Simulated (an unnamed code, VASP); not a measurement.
**NbMoS4 in two plane-wave programs**

Wanted: the spread between two codes on one cell, functional and k mesh. The structure shown is the end of the VASP relaxation below.

Calculated with the unnamed code; plane waves, with VASP 6.6.1 beside it; single point at LDA and band structure at LDA.

### Step 1. The structure

The cell holds 6 atoms: 4 S, 1 Mo and 1 Nb. Its edges and angles: a = 5.703 Å, b = 3.286 Å, c = 18.118 Å, α = 90.0°, β = 90.0°, γ = 90.0°. It derives from NbMoS4. As first built, before any earlier steps moved the atoms: kind sheets cut from a layered crystal; sheets 1. Vacuum lies along c.

As a file:

```xyz
6
Lattice="5.7031 0.0000 0.0000 0.0000 3.2861 0.0000 0.0000 0.0000 18.1184" Properties=species:S:1:pos:R:3
S     5.6442    0.0000   10.5905
S     2.8675    1.6430   10.5610
S     2.8678    1.6430    7.5563
S     5.6439    0.0000    7.5265
Mo    3.7926    0.0000    9.0585
Nb    0.9064    1.6430    9.0582
```

### Step 2. VASP: relaxation, LDA

This run makes the geometry at which the two programs are then compared.

Lines of VASP's logs that name or quote its potential files are left out.

Contents of INCAR:

```
SYSTEM = NbMoS4
PREC = Normal
ENCUT = 300
EDIFF = 1E-05
NELM = 120
ISMEAR = 0
SIGMA = 0.05
LREAL = .FALSE.
ALGO = Fast
GGA = CA
NBANDS = 29
ISPIN = 2
MAGMOM = 0.6 0.6 0 0 0 0
LMAXMIX = 4
LORBIT = 11
LWAVE = .FALSE.
LCHARG = .FALSE.
KPAR = 2
IBRION = 2
NSW = 40
ISIF = 2
EDIFFG = -0.03
POTIM = 0.4
MAXMIX = 40
IDIPOL = 3
LDIPOL = .TRUE.
DIPOL = 0.5 0.5 0.5
```

Contents of POSCAR:

```
NbMoS4
1.0
    5.7030694290      0.0000000000      0.0000000000
    0.0000000000      3.2860748100      0.0000000000
    0.0000000000      0.0000000000     18.1184382997
S Mo Nb
4 1 1
Direct
    0.9904068030      0.0000000000      0.5860570390
    0.5020289570      0.5000000000      0.5838360900
    0.5021627840      0.5000000000      0.4161242300
    0.9903267730      0.0000000000      0.4139429610
    0.6664211680      0.0000000000      0.4999334870
    0.1575429340      0.5000000000      0.4998689500
```

Contents of KPOINTS:

```
Automatic mesh
0
Gamma
4 7 1
0 0 0
```

Potentials, in the order of the species: S, Mo and Nb_pv (LDA family, release 64).

Command:

```sh
$ mpirun -np 2 vasp_std
```

Numbers of over 12 decimals in the logs are rounded to 6 here.

What it wrote:

```text
[banner, memory and clock lines left out]
running    2 mpi-ranks, on    1 nodes
 distrk:  each k-point on    1 cores,    2 groups
 distr:  one band on    1 cores,    1 groups

 POSCAR found type information on POSCAR S MoNb
 POSCAR found :  3 types and       6 ions
 LDA part: xc-table for (Slater(with rela. corr.)+CA(PZ))
 , standard interpolation
 POSCAR, INCAR and KPOINTS ok, starting setup
 FFT: planning ... GRIDC
 FFT: planning ... GRID_SOFT
 FFT: planning ... GRID
 WAVECAR not read
 entering main loop
       N       E                     dE             d eps       ncg     rms          rms(c)
DAV:   1     0.225830301530E+03    0.22583E+03   -0.13170E+04  1600   0.711E+02
DAV:   2    -0.231919326576E+02   -0.24902E+03   -0.24375E+03  1961   0.234E+02
DAV:   3    -0.500835659945E+02   -0.26892E+02   -0.26521E+02  1691   0.751E+01
DAV:   4    -0.510880481149E+02   -0.10045E+01   -0.99758E+00  2112   0.188E+01
DAV:   5    -0.511087947280E+02   -0.20747E-01   -0.20716E-01  1858   0.229E+00    0.363E+01
RMM:   6    -0.483971767137E+02    0.27116E+01   -0.10279E+01  1545   0.145E+01    0.121E+01
RMM:   7    -0.482528148142E+02    0.14436E+00   -0.27986E+00  1430   0.837E+00    0.114E+01
RMM:   8    -0.479974573821E+02    0.25536E+00   -0.20288E+00  1525   0.636E+00    0.377E+00
RMM:   9    -0.477664834696E+02    0.23097E+00   -0.44674E-01  1609   0.397E+00    0.147E+00
RMM:  10    -0.477579399959E+02    0.85435E-02   -0.96838E-02  1431   0.176E+00    0.148E+00
RMM:  11    -0.477701879596E+02   -0.12248E-01   -0.35506E-02  1557   0.892E-01    0.630E-01
RMM:  12    -0.477683134918E+02    0.18745E-02   -0.12679E-02  1472   0.547E-01    0.345E-01
RMM:  13    -0.477767314826E+02   -0.84180E-02   -0.49511E-03  1651   0.303E-01    0.217E-01
RMM:  14    -0.477807410259E+02   -0.40095E-02   -0.15177E-03  1447   0.182E-01    0.126E-01
[...]
RMM:  18    -0.477820693550E+02   -0.23430E-04   -0.27383E-05  1014   0.337E-02    0.213E-02
RMM:  19    -0.477821243949E+02   -0.55040E-04   -0.74462E-06   910   0.187E-02    0.128E-02
RMM:  20    -0.477821906618E+02   -0.66267E-04   -0.43437E-06   897   0.130E-02    0.566E-03
RMM:  21    -0.477822383205E+02   -0.47659E-04   -0.22964E-06   841   0.103E-02    0.516E-03
RMM:  22    -0.477822871793E+02   -0.48859E-04   -0.23156E-06   746   0.783E-03    0.457E-03
RMM:  23    -0.477823099327E+02   -0.22753E-04   -0.14414E-06   722   0.717E-03    0.175E-03
RMM:  24    -0.477823251351E+02   -0.15202E-04   -0.12491E-06   677   0.619E-03    0.224E-03
RMM:  25    -0.477823284476E+02   -0.33125E-05   -0.55376E-07   587   0.555E-03
   1 F= -.47782328E+02 E0= -.47780064E+02  d E =-.477823E+02  mag=    -0.0001
[...]
2 F= -.47797315E+02 E0= -.47795293E+02  d E =-.149868E-01  mag=    -0.0000
[...]
3 F= -.47799331E+02 E0= -.47797466E+02  d E =-.170028E-01  mag=    -0.0003
[...]
4 F= -.47799335E+02 E0= -.47797478E+02  d E =-.170067E-01  mag=    -0.0002
[...]
5 F= -.47799685E+02 E0= -.47797920E+02  d E =-.349784E-03  mag=    -0.0014
[...]
6 F= -.47799766E+02 E0= -.47798029E+02  d E =-.431203E-03  mag=     0.0000
 curvature:  -0.79 expect dE=-0.227E-03 dE for cont linesearch -0.406E-06
 trial: gam= 0.52875 g(F)=  0.286E-03 g(S)=  0.000E+00 ort = 0.165E-04 (trialstep = 0.119E+01)
 search vector abs. value=  0.451E-03
 bond charge predicted
       N       E                     dE             d eps       ncg     rms          rms(c)
DAV:   1    -0.477996599602E+02    0.10239E-03   -0.40389E-02  1392   0.134E+00    0.103E-01
RMM:   2    -0.477998268053E+02   -0.16685E-03   -0.36447E-03  1686   0.405E-01    0.154E-01
RMM:   3    -0.478000245213E+02   -0.19772E-03   -0.88262E-04  1715   0.193E-01    0.547E-02
RMM:   4    -0.478000458977E+02   -0.21376E-04   -0.17054E-04  1514   0.707E-02    0.450E-02
RMM:   5    -0.478000468502E+02   -0.95258E-06   -0.25689E-05   961   0.374E-02
   7 F= -.47800047E+02 E0= -.47798335E+02  d E =-.280543E-03  mag=     0.0001
 trial-energy change:   -0.000281  1 .order   -0.000248   -0.000351   -0.000145
 step:   2.0358(harm=  2.0358)  dis= 0.00403  next Energy=   -47.800066 (dE=-0.300E-03)
 reached required accuracy - stopping structural energy minimisation
```

OUTCAR, selected parts (step 2):

```text
ion  position               nearest neighbor table
   1  0.990  0.000  0.586-   5 2.42   6 2.46   6 2.46
   2  0.502  0.500  0.584-   5 2.43   5 2.43   6 2.48
   3  0.502  0.500  0.416-   5 2.43   5 2.43   6 2.48
   4  0.990  0.000  0.414-   5 2.42   6 2.46   6 2.46
   5  0.666  0.000  0.500-   4 2.42   1 2.42   3 2.43   3 2.43   2 2.43   2 2.43   6 3.25   6 3.25
                             6 3.33   6 3.33
   6  0.158  0.500  0.500-   4 2.46   4 2.46   1 2.46   1 2.46   3 2.48   2 2.48   5 3.25   5 3.25
                             5 3.33   5 3.33

  LATTYP: Found a simple orthorhombic cell.
 ALAT       =     3.2860748100
 B/A-ratio  =     1.7355263525
 C/A-ratio  =     5.5137023188

 Subroutine GETGRP returns: Found  2 space group operations
 (whereof  2 operations were pure point group operations)

The static configuration has the point symmetry C_1h.

 Found     12 irreducible k-points:

   k-points           NKPTS =     12   k-points in BZ     NKDIM =     12   number of bands    NBANDS=     29

   dimension x,y,z NGX =    24 NGY =   14 NGZ =   80
   dimension x,y,z NGXF=    48 NGYF=   28 NGZF=  160

   ENCUT  =  300.0 eV  22.05 Ry    4.70 a.u.   8.05  4.64 25.59*2*pi/ulx,y,z

   NELECT =      41.0000    total number of electrons

 k-points in reciprocal lattice and weights: Automatic mesh
   0.00000000  0.00000000  0.00000000       0.036
   0.25000000  0.00000000  0.00000000       0.071
   0.50000000  0.00000000  0.00000000       0.036
   0.00000000  0.14285714  0.00000000       0.071
   0.25000000  0.14285714  0.00000000       0.143
   0.50000000  0.14285714  0.00000000       0.071
   0.00000000  0.28571429  0.00000000       0.071
   0.25000000  0.28571429  0.00000000       0.143
   0.50000000  0.28571429  0.00000000       0.071
   0.00000000  0.42857143  0.00000000       0.071
   0.25000000  0.42857143  0.00000000       0.143
   0.50000000  0.42857143  0.00000000       0.071

 dipolmoment           0.000000      0.000000      0.000129 electrons x Angstroem

 average (electrostatic) potential at core
       1 -94.1093       2 -94.2340       3 -94.2348       4 -94.1103       5 -46.3753
       6 -43.0490

 E-fermi :  -2.7921

 spin component 1
 k-point     1 :       0.0000    0.0000    0.0000
  band No.  band energies     occupation
    ...
     16      -4.1511      1.00000
     17      -4.0108      1.00000
     18      -3.8812      1.00000
     19      -3.7731      1.00000
     20      -3.0289      1.00000
     21      -2.0292      0.00000
     22      -0.3439      0.00000
     23       0.0855      0.00000
     24       0.1025      0.00000
     25       0.1783      0.00000
    ...

 k-point     2 :       0.2500    0.0000    0.0000
  band No.  band energies     occupation
    ...
     16      -4.4345      1.00000
     17      -3.9866      1.00000
     18      -3.9820      1.00000
     19      -3.4805      1.00000
     20      -3.2602      1.00000
     21      -2.2448      0.00000
     22      -0.3746      0.00000
     23      -0.1053      0.00000
     24      -0.0728      0.00000
     25       0.4496      0.00000
    ...

 k-point     3 :       0.5000    0.0000    0.0000
  band No.  band energies     occupation
    ...
     16      -4.7890      1.00000
     17      -4.3713      1.00000
     18      -3.7381      1.00000
     19      -3.5765      1.00000
     20      -3.1383      1.00000
     21      -2.7647      0.21895
     22      -0.3693      0.00000
     23      -0.2977      0.00000
     24       0.0730      0.00000
     25       0.2599      0.00000
    ...

 k-point     4 :       0.0000    0.1429    0.0000
  band No.  band energies     occupation
    ...
     16      -4.6757      1.00000
     17      -4.5940      1.00000
     18      -4.0302      1.00000
     19      -3.4694      1.00000
     20      -2.8818      0.99438
     21      -2.2203      0.00000
     22      -0.5258      0.00000
     23      -0.0449      0.00000
     24       0.1053      0.00000
     25       0.4081      0.00000
    ...

 k-point     5 :       0.2500    0.1429    0.0000
  band No.  band energies     occupation
    ...
     16      -4.7774      1.00000
     17      -4.6735      1.00000
     18      -3.8618      1.00000
     19      -3.4180      1.00000
     20      -3.1442      1.00000
     21      -2.4807      0.00000
     22      -0.3994      0.00000
     23      -0.1349      0.00000
     24      -0.0980      0.00000
     25       0.3350      0.00000
    ...

 k-point     6 :       0.5000    0.1429    0.0000
  band No.  band energies     occupation
    ...
     17      -4.5648      1.00000
     18      -3.5380      1.00000
     19      -3.3644      1.00000
     20      -3.2324      1.00000
     21      -2.8928      0.99780
     22      -0.6026      0.00000
     23      -0.2089      0.00000
     24      -0.1239      0.00000
     25       0.1208      0.00000
     26       0.3933      0.00000
    ...

  Total       -4.2020503     -3.6231139     -0.3497515      0.0000000      0.0000000      0.0003271
  in kB      -19.8273634    -17.0956535     -1.6503017      0.0000000      0.0000000      0.0015436
  external PRESSURE =     -12.8577729 kB  Pullay stress =       0.0000000 kB

  energy-cutoff  :      300.00
  volume of cell :      339.55
      direct lattice vectors                 reciprocal lattice vectors
     5.703069429  0.000000000  0.000000000     0.175344174  0.000000000  0.000000000
     0.000000000  3.286074810  0.000000000     0.000000000  0.304314435  0.000000000
     0.000000000  0.000000000 18.118438300     0.000000000  0.000000000  0.055192395

 POSITION                                       TOTAL-FORCE (eV/Angst)
 -----------------------------------------------------------------------------------
      5.64417      0.00000     10.59054        -0.005710      0.000000     -0.004551
      2.86755      1.64304     10.56100        -0.004471      0.000000      0.013512
      2.86775      1.64304      7.55633        -0.003905      0.000000     -0.020531
      5.64395      0.00000      7.52650        -0.006796      0.000000     -0.001975
      3.79256      0.00000      9.05850        -0.003512      0.000000      0.005978
      0.90639      1.64304      9.05815         0.024394      0.000000      0.007567
 -----------------------------------------------------------------------------------
    total drift:                               -0.008823      0.000000     -0.005219

  FREE ENERGIE OF THE ION-ELECTRON SYSTEM (eV)
  ---------------------------------------------------
  free  energy   TOTEN  =       -47.8000468502 eV

  energy  without entropy=      -47.7966231107  energy(sigma->0) =      -47.79833498

 reached required accuracy - stopping structural energy minimisation

 vacuum level on the upper side and lower side of the slab         3.351         3.350

 total charge
# of ion       s       p       d       tot
------------------------------------------
    1        1.355   2.363   0.000   3.718
    2        1.356   2.341   0.000   3.698
    3        1.356   2.341   0.000   3.698
    4        1.355   2.363   0.000   3.718
    5        0.417   0.597   4.398   5.412
    6        0.352   6.436   3.109   9.897
--------------------------------------------------
tot          6.192  16.441   7.507  30.140

 magnetization (x)
# of ion       s       p       d       tot
------------------------------------------
    1        0.000   0.000   0.000   0.000
    2        0.000   0.000   0.000   0.000
    3        0.000   0.000   0.000   0.000
    4        0.000   0.000   0.000   0.000
    5       -0.000  -0.000  -0.000  -0.000
    6       -0.000  -0.000  -0.000  -0.000
--------------------------------------------------
tot          0.000   0.000  -0.000   0.000

[... 5 further parts left out ...]
```

The data set Mo keeps the semicore shell frozen, which is cheaper and a little less accurate. The run keeps the 2 symmetry operations of its start, so it cannot find a distortion of lower symmetry.

(Part 1 of 3 ends here.)

[Lines on the potential files, build, host, timing and source positions are cut from VASP's logs without a mark.]

[Logs are printed without paths, hosts, clocks, repeated set-up lines and the standing remarks that a program may print on its own settings, such as how far it seeks lower states.]

[Hosts, paths, dates, database ids (printed as entryN), source tags and the programs' standing remarks are cut or masked in the printed files.]
